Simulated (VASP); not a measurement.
# CdAg (Pm-3m) in VASP: notebook

The runs below take CdAg through single point, relaxation of cell and atoms, with PBEsol.

Program: VASP 6.6.1. These are calculated values, not measurements. Logs are shortened: lines on timing, memory, paths and dates and some standing lists are left out, and cuts for length are marked.

## Step 1: The cell of the first run

The structure is cubic, space group Pm-3m (No. 221). Conventional cell: a = 3.310 Å, b = 3.310 Å, c = 3.310 Å, α = 90.00°, β = 90.00°, γ = 90.00°. Within 3.8 Å of Cd (site symmetry m-3m) lie 8 Ag at 2.87 Å and 6 Cd at 3.31 Å. Ag (site symmetry m-3m) has 8 Cd at 2.87 Å and 6 Ag at 3.31 Å within 3.8 Å.

## Step 2: Single point, PBEsol

Contents of INCAR:

```
PREC     = Accurate       # precision mode
ENCUT    = 520            # plane-wave cutoff, eV
EDIFF    = 1E-6           # SCF threshold, eV
ISMEAR   = 0              # smearing method
SIGMA    = 0.15           # smearing width, eV
LREAL    = False          # projectors in reciprocal space
LASPH    = True           # aspherical terms in the spheres
NELM     = 100            # most SCF steps
ALGO     = Normal         # electronic algorithm
ISIF     = 2              # what is computed and relaxed
LWAVE    = False          # write WAVECAR
LCHARG   = False          # write CHGCAR
GGA      = PS             # functional
NBANDS   = 18             # bands
```

Contents of KPOINTS:

```
Automatic mesh
0
Gamma
  20 20 20
```

Contents of POSCAR:

```
CdAg
1.0
    3.3097430481      0.0000000000      0.0000000000
    0.0000000000      3.3097430481      0.0000000000
    0.0000000000      0.0000000000      3.3097430481
Cd Ag
1 1
Direct
    0.5000000000      0.5000000000      0.5000000000
    0.0000000000      0.0000000000      0.0000000000
```

Potentials or basis: VASP PAW PBE potentials, release 64 (Cd, Ag).

Command:

```sh
cat potpaw_PBE.64/Cd/POTCAR potpaw_PBE.64/Ag/POTCAR > POTCAR
mpirun -np 1 vasp_std > vasp.out
```

OUTCAR:

```text
PREC = Accurate
   ENCUT = 520
   EDIFF = 1E-6
   ISMEAR = 0
   LREAL = False
   LASPH = True
   NELM = 100
   ISIF = 2
   GGA = PS

 ion  position               nearest neighbor table
   1  0.500  0.500  0.500-   2 2.87   2 2.87   2 2.87   2 2.87   2 2.87   2 2.87   2 2.87   2 2.87

   2  0.000  0.000  0.000-   1 2.87   1 2.87   1 2.87   1 2.87   1 2.87   1 2.87   1 2.87   1 2.87

  LATTYP: Found a simple cubic cell.
 ALAT       =     3.3097430481

  Lattice vectors:

 A1 = (   3.3097430481,   0.0000000000,   0.0000000000)
 A2 = (   0.0000000000,   3.3097430481,   0.0000000000)
 A3 = (   0.0000000000,   0.0000000000,   3.3097430481)

Analysis of symmetry for initial positions (statically):
=====================================================================
 Subroutine PRICEL returns:
 Original cell was already a primitive cell.

 Routine SETGRP: Setting up the symmetry group for a
 simple cubic supercell.

 Subroutine GETGRP returns: Found 48 space group operations
 (whereof 48 operations were pure point group operations)
 out of a pool of 48 trial point group operations.

The static configuration has the point symmetry O_h .

Analysis of symmetry for dynamics (positions and initial velocities):
=====================================================================
 Subroutine PRICEL returns:
 Original cell was already a primitive cell.

 Routine SETGRP: Setting up the symmetry group for a
 simple cubic supercell.

 Subroutine GETGRP returns: Found 48 space group operations
 (whereof 48 operations were pure point group operations)
 out of a pool of 48 trial point group operations.

The dynamic configuration has the point symmetry O_h .

 Subroutine INISYM returns: Found 48 space group operations
 (whereof 48 operations are pure point group operations),
 and found     1 'primitive' translations

----------------------------------------------------------------------------------------

                                     Primitive cell

  volume of cell :      36.2562

  direct lattice vectors                    reciprocal lattice vectors
     3.309743048  0.000000000  0.000000000     0.302138258  0.000000000  0.000000000
     0.000000000  3.309743048  0.000000000     0.000000000  0.302138258  0.000000000
     0.000000000  0.000000000  3.309743048     0.000000000  0.000000000  0.302138258

  length of vectors
     3.309743048  3.309743048  3.309743048     0.302138258  0.302138258  0.302138258

  position of ions in fractional coordinates (direct lattice)
     0.500000000  0.500000000  0.500000000
     0.000000000  0.000000000  0.000000000

  ion indices of the primitive-cell ions
   primitive index   ion index
                 1           1
                 2           2

----------------------------------------------------------------------------------------

 KPOINTS: Automatic mesh

Automatic generation of k-mesh.
 Grid dimensions read from file:
 generate k-points for:   20   20   20

 Generating k-lattice:

  Cartesian coordinates                     Fractional coordinates (reciprocal lattice)
     0.015106913  0.000000000  0.000000000     0.050000000  0.000000000  0.000000000
     0.000000000  0.015106913  0.000000000     0.000000000  0.050000000  0.000000000
     0.000000000  0.000000000  0.015106913     0.000000000  0.000000000  0.050000000

  Length of vectors
     0.015106913  0.015106913  0.015106913

  Shift w.r.t. Gamma in fractional coordinates (k-lattice)
     0.000000000  0.000000000  0.000000000

 Subroutine IBZKPT returns following result:
 ===========================================

 Found    286 irreducible k-points:

 Following reciprocal coordinates:
            Coordinates               Weight
  0.000000  0.000000  0.000000      1.000000
  0.050000  0.000000  0.000000      6.000000
  0.100000  0.000000  0.000000      6.000000
  0.150000  0.000000  0.000000      6.000000
  0.200000  0.000000  0.000000      6.000000
  0.250000  0.000000  0.000000      6.000000
[... 16 lines left out ...]
  0.150000  0.100000  0.000000     24.000000
  0.200000  0.100000  0.000000     24.000000
 [... further k-points ...]
   k-points           NKPTS =    286   k-points in BZ     NKDIM =    286   number of bands    NBANDS=     18
   number of dos      NEDOS =    301   number of ions     NIONS =      2
   total plane-waves  NPLWV =  21952
   dimension x,y,z NGX =    28 NGY =   28 NGZ =   28
   dimension x,y,z NGXF=    56 NGYF=   56 NGZF=   56
   ions per type =               1   1
   NGX,Y,Z   is equivalent  to a cutoff of  14.06, 14.06, 14.06 a.u.
   NGXF,Y,Z  is equivalent  to a cutoff of  28.13, 28.13, 28.13 a.u.
 SYSTEM =  unknown system
   PREC   = accura    normal or accurate (medium, high low for compatibility)
   ISTART =      0    job   : 0-new  1-cont  2-samecut
   ICHARG =      2    charge: 1-file 2-atom 10-const
   ISPIN  =      1    spin polarized calculation?
   LNONCOLLINEAR =      F non collinear calculations
   LSORBIT =      F    spin-orbit coupling
   LASPH  =      T    aspherical Exc in radial PAW
   ENCUT  =  520.0 eV  38.22 Ry    6.18 a.u.   6.15  6.15  6.15*2*pi/ulx,y,z
   NELM   =    100;   NELMIN=  2; NELMDL= -5     # of ELM steps
   EDIFF  = 0.1E-05   stopping-criterion for ELM
   LREAL  =      F    real-space projection
   EDIFFG = 0.1E-04   stopping-criterion for IOM
   NSW    =      0    number of steps for IOM
   IBRION =     -1    ionic relax: 0-MD 1-quasi-New 2-CG
   NFREE  =      0    steps in history (QN), initial steepest desc. (CG)
   ISIF   =      2    stress and relaxation
   ISYM   =      2    0-nonsym 1-usesym 2-fastsym
   POTIM  = 0.5000    time-step for ionic-motion
   TEBEG  =    0.0;   TEEND  =   0.0 temperature during run
   PSTRESS=    0.0 pullay stress
   NELECT =      23.0000    total number of electrons
   NUPDOWN=      -1.0000    fix difference up-down
   EMIN   =  10.00;   EMAX   =-10.00  energy-range for DOS
   EFERMI =   0.00;   METHOD = LEGACY
   ISMEAR =     0;   SIGMA  =   0.15  broadening in eV -4-tet -1-fermi 0-gaus
   EFERMI_NEDOS =   21; number of points for ismear=-14 and -15
   IALGO  =     38    algorithm
   IMIX   =      4    mixing-type and parameters
     AMIX     =   0.40;   BMIX     =  1.00
     AMIX_MAG =   1.60;   BMIX_MAG =  1.00
  volume/ion in A,a.u.               =      18.13       122.33
  Fermi-wavevector in a.u.,A,eV,Ry     =   1.406662  2.658206 26.921830  1.978699
  Thomas-Fermi vector in A             =   2.529000
   LORBIT       =      0    0 simple, 1 ext, 2 COOP (PROOUT), +10 PAW based schemes
   GGA     = PS    functional components
   LHFCALC =     F    Hartree Fock is set to
   AEXX    =    0.0000 exact exchange contribution
   IVDW    =     0    specifies the selected vdW correction
   LEPSILON=     F    determine dielectric tensor
   LRPA    =     F    only Hartree local field effects (RPA)
 non-spin polarized calculation
 Gauss-broadening in eV      SIGMA  =   0.15
  energy-cutoff  :      520.00
  volume of cell :       36.26
 maximum number of plane-waves:       996
 NGX is ok and might be reduce to    28
   NGX = 13   NGY = 13   NGZ = 13

 number of electron      23.0000005 magnetization

 Free energy of the ion-electron system (eV)
  ---------------------------------------------------
  ext. energy  EPLUGINS =         0.00000000
  ---------------------------------------------------
  free energy    TOTEN  =        -4.65523674 eV

  energy without entropy =       -4.64890798  energy(sigma->0) =       -4.65207236

 E-fermi :   5.8482     XC(G=0): -12.1297

 val. band max:        5.8426425483   @ k =   0.4000   0.3000   0.2000
 cond. band min:       5.8486210239   @ k =   0.4000   0.2500   0.2500
 fundamental gap:      0.0059784756
 Fermi energy:         5.8482246603

 k-point     1 :       0.0000    0.0000    0.0000
  band No.  band energies     occupation
      1      -3.5962      2.00000
      2      -3.5962      2.00000
      3      -3.1186      2.00000
      4      -2.8474      2.00000
      5      -2.8474      2.00000
      6      -2.8474      2.00000
[... 10 lines left out ...]
     17      16.7962      0.00000
     18      22.8516      0.00000

 k-point     2 :       0.0500    0.0000    0.0000
  band No.  band energies     occupation
      1      -3.5905      2.00000
      2      -3.5822      2.00000
      3      -3.0792      2.00000
      4      -2.8507      2.00000
      5      -2.8507      2.00000
      6      -2.8442      2.00000
[... 10 lines left out ...]
     17      17.0302      0.00000
     18      22.6902      0.00000

 k-point     3 :       0.1000    0.0000    0.0000
  band No.  band energies     occupation
      1      -3.5737      2.00000
      2      -3.5426      2.00000
      3      -2.9602      2.00000
      4      -2.8603      2.00000
      5      -2.8603      2.00000
      6      -2.8348      2.00000
[... 10 lines left out ...]
     17      17.8268      0.00000
     18      22.2408      0.00000

 k-point     4 :       0.1500    0.0000    0.0000
  band No.  band energies     occupation
      1      -3.5473      2.00000
      2      -3.4833      2.00000
      3      -2.8751      2.00000
      4      -2.8751      2.00000
      5      -2.8201      2.00000
      6      -2.7606      2.00000
[... 375 lines left out ...]
      4      -2.8783      2.00000
      5      -2.8229      2.00000
      6      -2.7423      2.00000
[... 10 lines left out ...]
     17      17.9120      0.00000
     18      21.4345      0.00000

 k-point    23 :       0.1500    0.1000    0.0000
  band No.  band energies     occupation
      1      -3.5109      2.00000
      2      -3.4429      2.00000
      3      -2.9483      2.00000
      4      -2.8951      2.00000
      5      -2.8133      2.00000
      6      -2.5547      2.00000
[... 10 lines left out ...]
     17      19.1191      0.00000
     18      20.6398      0.00000

 k-point    24 :       0.2000    0.1000    0.0000
  band No.  band energies     occupation
      1      -3.4784      2.00000
      2      -3.3697      2.00000
      3      -2.9669      2.00000
      4      -2.9146      2.00000
      5      -2.8028      2.00000
      6      -2.2850      2.00000
[... 10 lines left out ...]
     17      19.7746      0.00000
     18      20.5754      0.00000

 [... further k-points ...]

------------------------ aborting loop because EDIFF is reached ----------------------------------------

  FORCE on cell =-STRESS in cart. coord.  units (eV):
  Direction    XX          YY          ZZ          XY          YZ          ZX
  --------------------------------------------------------------------------------------
  -------------------------------------------------------------------------------------
  Total        0.0574718      0.0574718      0.0574718     -0.0000000     -0.0000000      0.0000000
  in kB        2.5397023      2.5397023      2.5397023     -0.0000000     -0.0000000      0.0000000
  external PRESSURE =       2.5397023 kB  Pullay stress =       0.0000000 kB

 VOLUME and BASIS-vectors are now :
 -----------------------------------------------------------------------------
  energy-cutoff  :      520.00
  volume of cell :       36.26
      direct lattice vectors                 reciprocal lattice vectors
     3.309743048  0.000000000  0.000000000     0.302138258  0.000000000  0.000000000
     0.000000000  3.309743048  0.000000000     0.000000000  0.302138258  0.000000000
     0.000000000  0.000000000  3.309743048     0.000000000  0.000000000  0.302138258

 POSITION                                       TOTAL-FORCE (eV/Angst)
 -----------------------------------------------------------------------------------
      1.65487      1.65487      1.65487         0.000000      0.000000      0.000000
      0.00000      0.00000      0.00000         0.000000      0.000000      0.000000
 -----------------------------------------------------------------------------------
    total drift:                               -0.000000      0.000000      0.000000

  FREE ENERGIE OF THE ION-ELECTRON SYSTEM (eV)
  ---------------------------------------------------
  free  energy   TOTEN  =        -4.6552367391 eV

  energy  without entropy=       -4.6489079775  energy(sigma->0) =       -4.65207236
```

Wall time 61 s (1 thread of Intel Xeon 6975P-C (Granite Rapids), shared host); peak memory 0.31 GiB.

Results:

| Quantity | Value |
| --- | --- |
| Free energy | -4.6552 eV |
| Pressure | 0.3 GPa |
| Band gap on the k mesh | zero (an odd number of electrons rules out a gap without spin polarisation) |

Levels at points of the mesh, in eV from the Fermi level:
```csv
k point,band 8,band 9,band 10,band 11,band 12,band 13,band 14,band 15,band 16,band 17
"(0.00, 0.00, 0.00)",-5.23,-4.32,-4.32,-4.32,5.06,5.06,5.06,9.83,10.95,10.95
"(0.50, 0.00, 0.00)",-5.02,-5.02,-4.76,-4.50,-2.88,10.48,10.48,10.84,10.84,11.51
"(0.50, 0.50, 0.00)",-4.41,-4.41,-4.07,-1.52,-1.52,1.49,1.93,11.42,11.92,11.92
"(0.50, 0.50, 0.50)",-5.86,-4.04,-4.04,2.46,4.19,4.19,4.19,4.37,4.37,4.37
```

Caveat: the PAW data sets were made with another functional, which shifts forces and pressure a little.

## Step 3: Single point, PBEsol

Contents of INCAR:

```
PREC = Accurate ; ENCUT = 520
EDIFF = 1E-6 ; ISMEAR = 0
SIGMA = 0.1 ; LREAL = False
LASPH = True ; NELM = 100
ALGO = Normal ; ISIF = 2
LWAVE = False ; LCHARG = True
GGA = PS ; LELF = True
LVHAR = True ; NBANDS = 18
```

Contents of KPOINTS:

```
regular mesh
0
Gamma
  12 12 12
```

POSCAR is that of step 2.

Potentials or basis: VASP PAW PBE potentials, release 64 (Cd, Ag).

Command:

```sh
cat potpaw_PBE.64/Cd/POTCAR potpaw_PBE.64/Ag/POTCAR > POTCAR
mpirun -np 1 vasp_std > vasp.out
```

Wall time 23 s (1 thread of Intel Xeon 6975P-C (Granite Rapids), shared host); peak memory 0.19 GiB.

The run converged. Its results:

```yaml
Free_energy: -4.6527 eV
Pressure: 0.4 GPa
Band_gap_on_the_k_mesh: zero (an odd number of electrons rules out a gap without spin polarisation)
```

Levels at points of the mesh, in eV from the Fermi level:
| k point | band 8 | band 9 | band 10 | band 11 | band 12 | band 13 | band 14 | band 15 | band 16 | band 17 |
| --- | --- | --- | --- | --- | --- | --- | --- | --- | --- | --- |
| (0.00, 0.00, 0.00) | -5.20 | -4.29 | -4.29 | -4.29 | 5.09 | 5.09 | 5.09 | 9.86 | 10.98 | 10.98 |
| (0.50, 0.00, 0.00) | -4.98 | -4.98 | -4.73 | -4.47 | -2.85 | 10.51 | 10.51 | 10.87 | 10.87 | 11.54 |
| (0.50, 0.50, 0.00) | -4.38 | -4.38 | -4.04 | -1.49 | -1.49 | 1.53 | 1.96 | 11.45 | 11.95 | 11.95 |
| (0.50, 0.50, 0.50) | -5.82 | -4.01 | -4.01 | 2.49 | 4.22 | 4.22 | 4.22 | 4.40 | 4.40 | 4.40 |

Caveat: the PAW data sets were made with another functional, which shifts forces and pressure a little.

[end of part 1 of 2]

The gap in the log of VASP goes by the Fermi energy; the results here count the filled bands.